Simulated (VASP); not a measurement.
# Gap, carriers and strain in TlBr (Fm-3m), part 3 of 8

Aim: the gap of TlBr, the masses at its band edges and their response to strain. The start is a computed cell from the Materials Project.

VASP 6.6.1, plane waves and PAW; the level of theory is named at each step.

So far, least gap on mesh and path (eV): step 3 (bands on a dense mesh, LDA) 1.93; step 5 (bands with spin-orbit coupling, LDA, spin-orbit coupling) 1.75.

## Step 6: Effective masses with spin-orbit coupling

Level of this step: LDA, spin-orbit coupling; plane waves and PAW (Tl_d, Br) (VASP).

The masses are taken again with the coupling, at the edges of the step before.

Input file INCAR:

```
SYSTEM = TlBr
PREC = Accurate
ENCUT = 400
EDIFF = 1E-08
NELM = 100
ISMEAR = 0
SIGMA = 0.02
LREAL = .FALSE.
ALGO = Normal
GGA = CA
LNONCOLLINEAR = .TRUE.
MAGMOM = 0 0 0 0 0 0
NBANDS = 32
GGA_COMPAT = .FALSE.
LASPH = .TRUE.
LSORBIT = .TRUE.
LORBIT = 11
LWAVE = .FALSE.
LCHARG = .FALSE.
KPAR = 4
```

Input file POSCAR:

```
TlBr
1.0
    0.0000000000      3.3420420000      3.3420420000
    3.3420420000      0.0000000000      3.3420420000
    3.3420420000      3.3420420000      0.0000000000
Tl Br
1 1
Direct
    0.0000000000      0.0000000000      0.0000000000
    0.5000000000      0.5000000000      0.5000000000
```

Input file KPOINTS:

```
Automatic mesh
0
Gamma
8 8 8
0 0 0
```

Input file KPOINTS_OPT:

```
points round the band edges
26
Reciprocal
  0.5000000000   0.0000000000   0.0000000000 1
  0.5000000000   0.0000000000   0.0000000000 1
  0.5000000000  -0.0042552200  -0.0042552200 1
  0.5000000000   0.0042552200   0.0042552200 1
  0.4957447800   0.0000000000  -0.0042552200 1
  0.5042552200   0.0000000000   0.0042552200 1
  0.4957447800  -0.0042552200   0.0000000000 1
  0.5042552200   0.0042552200   0.0000000000 1
  0.5000000000  -0.0159570751  -0.0159570751 1
  0.5000000000   0.0159570751   0.0159570751 1
  0.4840429249   0.0000000000  -0.0159570751 1
  0.5159570751   0.0000000000   0.0159570751 1
  0.4840429249  -0.0159570751   0.0000000000 1
  0.5159570751   0.0159570751   0.0000000000 1
  0.5000000000  -0.0042552200  -0.0042552200 1
  0.5000000000   0.0042552200   0.0042552200 1
  0.4957447800   0.0000000000  -0.0042552200 1
  0.5042552200   0.0000000000   0.0042552200 1
  0.4957447800  -0.0042552200   0.0000000000 1
  0.5042552200   0.0042552200   0.0000000000 1
  0.5000000000  -0.0159570751  -0.0159570751 1
  0.5000000000   0.0159570751   0.0159570751 1
  0.4840429249   0.0000000000  -0.0159570751 1
  0.5159570751   0.0000000000   0.0159570751 1
  0.4840429249  -0.0159570751   0.0000000000 1
  0.5159570751   0.0159570751   0.0000000000 1
```

Potentials, in the order of the species: Tl_d and Br (LDA family, release 64).

Launch:

```console
> mpirun -np 4 vasp_ncl
```

The program printed:

```text
[... set-up lines as in an earlier step ...]
 entering main loop
       N       E                     dE             d eps       ncg     rms          rms(c)
[... 11 cycles as in an earlier step ...]
DAV:  12    -0.667762243568E+01   -0.43970E-06   -0.61840E-06  2160   0.120E-02    0.431E-03
DAV:  13    -0.667762240806E+01    0.27621E-07   -0.81030E-07  2184   0.576E-03    0.283E-03
DAV:  14    -0.667762225078E+01    0.15728E-06   -0.45787E-07  2136   0.406E-03    0.113E-03
DAV:  15    -0.667762226477E+01   -0.13988E-07   -0.87309E-08  2144   0.142E-03    0.521E-04
DAV:  16    -0.667762226459E+01    0.17735E-09   -0.18410E-09  1376   0.307E-04
   1 F= -.66776223E+01 E0= -.66776223E+01  d E =-.538952E-21  mag=    -0.0000     0.0000     0.0000
 Start KPOINTS_OPT (optional k-point list driver)
k-point batch [1-26\26]
       N       E                     dE             ncg
DAV:   1    -0.500558701382E+03   -0.11292E+05     1728
DAV:   2    -0.296810256597E+04   -0.24675E+04     1912
DAV:   3    -0.310903660657E+04   -0.14093E+03     2016
DAV:   4    -0.311027948405E+04   -0.12429E+01     1984
DAV:   5    -0.311029574589E+04   -0.16262E-01     2024
DAV:   6    -0.311029609967E+04   -0.35378E-03     1968
DAV:   7    -0.311029611206E+04   -0.12387E-04     2064
DAV:   8    -0.311029611255E+04   -0.49199E-06     1968
DAV:   9    -0.311029611257E+04   -0.20518E-07     1608
DAV:  10    -0.311029611258E+04   -0.23138E-08     1400
```

Wall time 64 s (4 MPI ranks of AMD EPYC 7R43, shared host); peak memory 1.2 GiB.

Parts of OUTCAR (step 6):

```text
   NELECT =      20.0000    total number of electrons

 E-fermi :   1.2543

 k-point     1 :       0.0000    0.0000    0.0000
  band No.  band energies     occupation
    ...
     16      -0.8645      1.00000
     17      -0.3307      1.00000
     18      -0.3307      1.00000
     19      -0.3307      1.00000
     20      -0.3307      1.00000
     21       5.8442      0.00000
     22       5.8442      0.00000
     23       7.7111      0.00000
     24       7.7111      0.00000
     25       7.7111      0.00000
    ...

  Total       -1.1695705     -1.1695705     -1.1695705      0.0000000      0.0000000      0.0000000
  in kB      -25.0998591    -25.0998591    -25.0998591      0.0000000      0.0000000      0.0000000
  external PRESSURE =     -25.0998591 kB  Pullay stress =       0.0000000 kB

 POSITION                                       TOTAL-FORCE (eV/Angst)
 -----------------------------------------------------------------------------------
      0.00000      0.00000      0.00000         0.000000      0.000000      0.000000
      3.34204      3.34204      3.34204        -0.000000     -0.000000     -0.000000
 -----------------------------------------------------------------------------------
    total drift:                               -0.000000     -0.000000     -0.000000

  FREE ENERGIE OF THE ION-ELECTRON SYSTEM (eV)
  ---------------------------------------------------
  free  energy   TOTEN  =        -6.6776222646 eV

  energy  without entropy=       -6.6776222646  energy(sigma->0) =       -6.67762226

 Spin-Orbit-Coupling matrix elements
 Ion:    1  E_soc:     -0.3944092
 Ion:    2  E_soc:     -0.0652048

 magnetization (x)
# of ion       s       p       d       tot
------------------------------------------
    1       -0.000  -0.000   0.000  -0.000
    2        0.000   0.000   0.000   0.000
--------------------------------------------------
tot         -0.000  -0.000   0.000  -0.000

 magnetization (y)
# of ion       s       p       d       tot
------------------------------------------
    1       -0.000  -0.000   0.000  -0.000
    2        0.000   0.000  -0.000   0.000
--------------------------------------------------
tot         -0.000  -0.000  -0.000  -0.000

 magnetization (z)
# of ion       s       p       d       tot
------------------------------------------
    1        0.000   0.000   0.000   0.000
    2        0.000   0.000   0.000   0.000
--------------------------------------------------
tot          0.000   0.000   0.000   0.000

[... 9 parts as in an earlier step ...]

[... 8 further parts left out ...]
```

This step gave:

- SCF cycles: 16
- Fermi energy: 1.254 eV
- pressure: -2.510 GPa

The spin moment in the PAW sphere vanishes on all atoms.

On-site spin-orbit energy by atom:

| atom | on-site spin-orbit energy (eV) |
| --- | --- |
| Tl1 | -0.394 |
| Br2 | -0.065 |

Central differences; holes have negative curvature. Effective masses along the Cartesian axes:

| edge | band from the gap | direction | step (Å⁻¹) | mass (electron masses) |
| --- | --- | --- | --- | --- |
| VBM | -1 | x | 0.008 | -0.3817 |
| VBM | -2 | x | 0.008 | -0.3817 |
| VBM | -1 | y | 0.008 | -0.3817 |
| VBM | -2 | y | 0.008 | -0.3817 |
| VBM | -1 | z | 0.008 | -0.3817 |
| VBM | -2 | z | 0.008 | -0.3817 |
| VBM | -1 | x | 0.03 | -0.3831 |
| VBM | -2 | x | 0.03 | -0.3831 |
| VBM | -1 | y | 0.03 | -0.3831 |
| VBM | -2 | y | 0.03 | -0.3831 |
| VBM | -1 | z | 0.03 | -0.3831 |
| VBM | -2 | z | 0.03 | -0.3831 |
| CBM | 1 | x | 0.008 | 0.2973 |
| CBM | 2 | x | 0.008 | 0.2973 |
| CBM | 1 | y | 0.008 | 0.2973 |
| CBM | 2 | y | 0.008 | 0.2973 |
| CBM | 1 | z | 0.008 | 0.2973 |
| CBM | 2 | z | 0.008 | 0.2973 |
| CBM | 1 | x | 0.03 | 0.3005 |
| CBM | 2 | x | 0.03 | 0.3005 |
| CBM | 1 | y | 0.03 | 0.3005 |
| CBM | 2 | y | 0.03 | 0.3005 |
| CBM | 1 | z | 0.03 | 0.3005 |
| CBM | 2 | z | 0.03 | 0.3005 |

(Continued in part 4 of 8.)

[Lines on the potential files, build, host, timing and source positions are cut from VASP's logs without a mark.]

[Logs are printed without paths, hosts, clocks, repeated set-up lines and the standing remarks that a program may print on its own settings, such as how far it seeks lower states.]

[Hosts, paths, dates, database ids (printed as entryN), source tags and the programs' standing remarks are cut or masked in the printed files.]

[In band tables of VASP the shares of atoms and orbitals are scaled to a sum of 1 inside the atoms' spheres.]

[Gaps and slopes under strain along one axis are those of the sampled path and mesh points; where strain splits equal valleys, another of them can be the edge.]
